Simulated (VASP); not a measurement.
# Li3ClO (Cm) in VASP: a series of runs, part 2 of 3

VASP 6.6.1.

**3. Single point, PBEsol (atom 5 (O) moved by (-0.450, -0.225) A along [1 1 0] and z)**

INCAR reads:

```
ALGO = Normal ; EDIFF = 1E-6
ENCUT = 520 ; GGA = PS
ISIF = 2 ; ISMEAR = 0
LASPH = True ; LCHARG = False
LREAL = False ; LWAVE = False
NBANDS = 19 ; NELM = 80
PREC = Accurate ; SIGMA = 0.05
```

KPOINTS reads:

```
k-points
0
Gamma
  6 6 6
```

POSCAR reads:

```
Li3ClO
1.0
    3.9083370000      0.0000000000      0.0000000000
    0.0000000000      3.9083370000      0.0000000000
    0.0000000000      0.0000000000      3.9083370000
Li Cl O
3 1 1
Direct
    0.0000000000      0.5000000000      0.5000000000
    0.5000000000      0.0000000000      0.5000000000
    0.5000000000      0.5000000000      0.0000000000
    0.0000000000      0.0000000000      0.0000000000
    0.4185847967      0.4185847967      0.4424307576
```

Potentials or basis: VASP PAW PBE potentials, release 64 (Li_sv, Cl, O).

On the command line:

```
$ cat potpaw_PBE.64/Li_sv/POTCAR potpaw_PBE.64/Cl/POTCAR potpaw_PBE.64/O/POTCAR > POTCAR
$ mpirun -np 1 vasp_std > vasp.out
```

OUTCAR:

```text
EDIFF = 1E-6
   ENCUT = 520
   GGA = PS
   ISIF = 2
   ISMEAR = 0
   LASPH = True
   LREAL = False
   NELM = 80
   PREC = Accurate

 ion  position               nearest neighbor table
   1  0.000  0.500  0.500-   5 1.68
   2  0.500  0.000  0.500-   5 1.68
   3  0.500  0.500  0.000-   5 1.79   5 2.23
   4  0.000  0.000  0.000-
   5  0.419  0.419  0.442-   1 1.68   2 1.68   3 1.79   3 2.23

  LATTYP: Found a simple cubic cell.
 ALAT       =     3.9083370000

  Lattice vectors:

 A1 = (   3.9083370000,   0.0000000000,   0.0000000000)
 A2 = (   0.0000000000,   3.9083370000,   0.0000000000)
 A3 = (   0.0000000000,   0.0000000000,   3.9083370000)

Analysis of symmetry for initial positions (statically):
=====================================================================
 Subroutine PRICEL returns:
 Original cell was already a primitive cell.

 Routine SETGRP: Setting up the symmetry group for a
 simple cubic supercell.

 Subroutine GETGRP returns: Found  2 space group operations
 (whereof  2 operations were pure point group operations)
 out of a pool of 48 trial point group operations.

The static configuration has the point symmetry C_1h.

Analysis of symmetry for dynamics (positions and initial velocities):
=====================================================================
 Subroutine PRICEL returns:
 Original cell was already a primitive cell.

 Routine SETGRP: Setting up the symmetry group for a
 simple cubic supercell.

 Subroutine GETGRP returns: Found  2 space group operations
 (whereof  2 operations were pure point group operations)
 out of a pool of 48 trial point group operations.

The dynamic configuration has the point symmetry C_1h.

 Subroutine INISYM returns: Found  2 space group operations
 (whereof  2 operations are pure point group operations),
 and found     1 'primitive' translations

----------------------------------------------------------------------------------------

                                     Primitive cell

  volume of cell :      59.7002

  direct lattice vectors                    reciprocal lattice vectors
     3.908337000  0.000000000  0.000000000     0.255863299  0.000000000  0.000000000
     0.000000000  3.908337000  0.000000000     0.000000000  0.255863299  0.000000000
     0.000000000  0.000000000  3.908337000     0.000000000  0.000000000  0.255863299

  length of vectors
     3.908337000  3.908337000  3.908337000     0.255863299  0.255863299  0.255863299

  position of ions in fractional coordinates (direct lattice)
     0.000000000  0.500000000  0.500000000
     0.500000000  0.000000000  0.500000000
     0.500000000  0.500000000  0.000000000
     0.000000000  0.000000000  0.000000000
     0.418584797  0.418584797  0.442430758

  ion indices of the primitive-cell ions
   primitive index   ion index
                 1           1
                 2           2
                 3           3
                 4           4
                 5           5

----------------------------------------------------------------------------------------

 KPOINTS: k-points

Automatic generation of k-mesh.
 Grid dimensions read from file:
 generate k-points for:    6    6    6

 Generating k-lattice:

  Cartesian coordinates                     Fractional coordinates (reciprocal lattice)
     0.042643883  0.000000000  0.000000000     0.166666667  0.000000000  0.000000000
     0.000000000  0.042643883  0.000000000     0.000000000  0.166666667  0.000000000
     0.000000000  0.000000000  0.042643883     0.000000000  0.000000000  0.166666667

  Length of vectors
     0.042643883  0.042643883  0.042643883

  Shift w.r.t. Gamma in fractional coordinates (k-lattice)
     0.000000000  0.000000000  0.000000000

 Subroutine IBZKPT returns following result:
 ===========================================

 Found     68 irreducible k-points:

 Following reciprocal coordinates:
            Coordinates               Weight
  0.000000  0.000000  0.000000      1.000000
  0.166667  0.000000  0.000000      4.000000
  0.000000  0.000000  0.166667      2.000000
  0.333333  0.000000  0.000000      4.000000
  0.000000  0.000000  0.333333      2.000000
  0.500000  0.000000  0.000000      2.000000
[... 16 lines left out ...]
 -0.333333  0.333333  0.000000      2.000000
 -0.333333  0.000000  0.333333      4.000000
 [... further k-points ...]
   k-points           NKPTS =     68   k-points in BZ     NKDIM =     68   number of bands    NBANDS=     19
   number of dos      NEDOS =    301   number of ions     NIONS =      5
   total plane-waves  NPLWV =  27000
   dimension x,y,z NGX =    30 NGY =   30 NGZ =   30
   dimension x,y,z NGXF=    60 NGYF=   60 NGZF=   60
   ions per type =               3   1   1
   NGX,Y,Z   is equivalent  to a cutoff of  12.76, 12.76, 12.76 a.u.
   NGXF,Y,Z  is equivalent  to a cutoff of  25.52, 25.52, 25.52 a.u.
 SYSTEM =  unknown system
   PREC   = accura    normal or accurate (medium, high low for compatibility)
   ISTART =      0    job   : 0-new  1-cont  2-samecut
   ICHARG =      2    charge: 1-file 2-atom 10-const
   ISPIN  =      1    spin polarized calculation?
   LNONCOLLINEAR =      F non collinear calculations
   LSORBIT =      F    spin-orbit coupling
   LASPH  =      T    aspherical Exc in radial PAW
   ENCUT  =  520.0 eV  38.22 Ry    6.18 a.u.   7.27  7.27  7.27*2*pi/ulx,y,z
   NELM   =     80;   NELMIN=  2; NELMDL= -5     # of ELM steps
   EDIFF  = 0.1E-05   stopping-criterion for ELM
   LREAL  =      F    real-space projection
   EDIFFG = 0.1E-04   stopping-criterion for IOM
   NSW    =      0    number of steps for IOM
   IBRION =     -1    ionic relax: 0-MD 1-quasi-New 2-CG
   NFREE  =      0    steps in history (QN), initial steepest desc. (CG)
   ISIF   =      2    stress and relaxation
   ISYM   =      2    0-nonsym 1-usesym 2-fastsym
   POTIM  = 0.5000    time-step for ionic-motion
   TEBEG  =    0.0;   TEEND  =   0.0 temperature during run
   PSTRESS=    0.0 pullay stress
   NELECT =      22.0000    total number of electrons
   NUPDOWN=      -1.0000    fix difference up-down
   EMIN   =  10.00;   EMAX   =-10.00  energy-range for DOS
   EFERMI =   0.00;   METHOD = LEGACY
   ISMEAR =     0;   SIGMA  =   0.05  broadening in eV -4-tet -1-fermi 0-gaus
   EFERMI_NEDOS =   21; number of points for ismear=-14 and -15
   IALGO  =     38    algorithm
   IMIX   =      4    mixing-type and parameters
     AMIX     =   0.40;   BMIX     =  1.00
     AMIX_MAG =   1.60;   BMIX_MAG =  1.00
  volume/ion in A,a.u.               =      11.94        80.58
  Fermi-wavevector in a.u.,A,eV,Ry     =   1.173700  2.217971 18.742996  1.377571
  Thomas-Fermi vector in A             =   2.310109
   LORBIT       =      0    0 simple, 1 ext, 2 COOP (PROOUT), +10 PAW based schemes
   GGA     = PS    functional components
   LHFCALC =     F    Hartree Fock is set to
   AEXX    =    0.0000 exact exchange contribution
   IVDW    =     0    specifies the selected vdW correction
   LEPSILON=     F    determine dielectric tensor
   LRPA    =     F    only Hartree local field effects (RPA)
 non-spin polarized calculation
 Gauss-broadening in eV      SIGMA  =   0.05
  energy-cutoff  :      520.00
  volume of cell :       59.70
 maximum number of plane-waves:      1640
 NGX is ok and might be reduce to    30
   NGX = 15   NGY = 15   NGZ = 15

 number of electron      21.9999973 magnetization

 Free energy of the ion-electron system (eV)
  ---------------------------------------------------
  ext. energy  EPLUGINS =         0.00000000
  ---------------------------------------------------
  free energy    TOTEN  =       -21.44257627 eV

  energy without entropy =      -21.44257627  energy(sigma->0) =      -21.44257627

 E-fermi :   1.9863     XC(G=0):  -9.2465

 val. band max:        1.6553642695   @ k =  -0.3333   0.3333   0.0000
 cond. band min:       5.9335921046   @ k =   0.0000   0.0000   0.0000
 fundamental gap:      4.2782278350
 Fermi energy:         1.9863055201

 k-point     1 :       0.0000    0.0000    0.0000
  band No.  band energies     occupation
      1     -41.2865      2.00000
      2     -41.1259      2.00000
      3     -41.0832      2.00000
      4     -13.4466      2.00000
      5     -12.4537      2.00000
      6      -1.3235      2.00000
[... 11 lines left out ...]
     18      13.9404      0.00000
     19      14.0910      0.00000
[... 489 lines left out ...]
      3     -41.0947      2.00000
      4     -13.2083      2.00000
      5     -12.6499      2.00000
      6      -2.0894      2.00000
[... 11 lines left out ...]
     18      13.9215      0.00000
     19      14.6847      0.00000

 [... further k-points ...]
[... 5 lines left out ...]
  --------------------------------------------------------------------------------------
  -------------------------------------------------------------------------------------
  Total        1.0860958      1.0860958      0.0314910     -0.7169487     -0.3408332     -0.3408330
  in kB       29.1475945     29.1475945      0.8451246    -19.2407782     -9.1469540     -9.1469493
  external PRESSURE =      19.7134379 kB  Pullay stress =       0.0000000 kB

 VOLUME and BASIS-vectors are now :
 -----------------------------------------------------------------------------
  energy-cutoff  :      520.00
  volume of cell :       59.70
      direct lattice vectors                 reciprocal lattice vectors
     3.908337000  0.000000000  0.000000000     0.255863299  0.000000000  0.000000000
     0.000000000  3.908337000  0.000000000     0.000000000  0.255863299  0.000000000
     0.000000000  0.000000000  3.908337000     0.000000000  0.000000000  0.255863299

 POSITION                                       TOTAL-FORCE (eV/Angst)
 -----------------------------------------------------------------------------------
      0.00000      1.95417      1.95417        -1.238653     -0.051062     -0.035181
      1.95417      0.00000      1.95417        -0.051062     -1.238653     -0.035181
      1.95417      1.95417      0.00000        -0.219319     -0.219319     -0.544447
      0.00000      0.00000      0.00000        -0.691264     -0.691264     -0.506126
      1.63597      1.63597      1.72917         2.200299      2.200299      1.120935
 -----------------------------------------------------------------------------------
    total drift:                                0.001938      0.001938      0.000229

  FREE ENERGIE OF THE ION-ELECTRON SYSTEM (eV)
  ---------------------------------------------------
  free  energy   TOTEN  =       -21.4425762671 eV

  energy  without entropy=      -21.4425762671  energy(sigma->0) =      -21.44257627
```

OSZICAR:

```text
N       E                     dE             d eps       ncg     rms          rms(c)
DAV:   1     0.127071139818E+03    0.12707E+03   -0.10314E+04  2584   0.121E+03
DAV:   2    -0.101978954480E+02   -0.13727E+03   -0.13245E+03  3182   0.285E+02
DAV:   3    -0.253646044717E+02   -0.15167E+02   -0.15074E+02  4840   0.690E+01
DAV:   4    -0.256396303922E+02   -0.27503E+00   -0.27466E+00  3408   0.124E+01
DAV:   5    -0.256471149170E+02   -0.74845E-02   -0.74840E-02  3930   0.163E+00    0.103E+01
DAV:   6    -0.215990346902E+02    0.40481E+01   -0.11201E+01  2749   0.221E+01    0.415E+00
DAV:   7    -0.215385057401E+02    0.60529E-01   -0.11526E+00  3289   0.545E+00    0.305E+00
DAV:   8    -0.214523900651E+02    0.86116E-01   -0.31562E-01  2899   0.371E+00    0.729E-01
DAV:   9    -0.214417758303E+02    0.10614E-01   -0.89830E-02  3874   0.158E+00    0.302E-01
DAV:  10    -0.214432331623E+02   -0.14573E-02   -0.14314E-02  3178   0.678E-01    0.130E-01
DAV:  11    -0.214425488162E+02    0.68435E-03   -0.32592E-03  3207   0.328E-01    0.241E-02
DAV:  12    -0.214425783440E+02   -0.29528E-04   -0.42268E-04  3213   0.122E-01    0.256E-02
DAV:  13    -0.214425774192E+02    0.92481E-06   -0.94073E-05  2963   0.515E-02    0.878E-03
DAV:  14    -0.214425763437E+02    0.10755E-05   -0.13147E-05  3000   0.186E-02    0.290E-03
DAV:  15    -0.214425762671E+02    0.76593E-07   -0.13483E-06  1763   0.716E-03
   1 F= -.21442576E+02 E0= -.21442576E+02  d E =-.717207E-22
```

It took 59 s on 1 thread of Intel Xeon Platinum 8259CL at 2.50GHz (Skylake/Cascade Lake), shared host; peak memory 0.21 GiB.

Results:

* Free energy: -21.4426 eV
* Largest force: 3.307 eV/Å
* Band gap on the k mesh: 4.28 eV, indirect (least direct gap 4.46 eV)

Forces in eV/Å, atoms in the order of the input:
```
Li  -1.239 -0.051 -0.035
Li  -0.051 -1.239 -0.035
Li  -0.219 -0.219 -0.544
Cl  -0.691 -0.691 -0.506
O    2.200  2.200  1.121
```

Caveat: the cell differs from its parent crystal (atom 5 (O) moved by (-0.450, -0.225) A along [1 1 0] and z); the cutoff is under 1.25 times the usual one of these potentials, so pressure, stress and relaxed cells hold a basis-set (Pulay) error; the PAW data sets were made with another functional, which shifts forces and pressure a little.

(Part 2 of 3 ends here.)
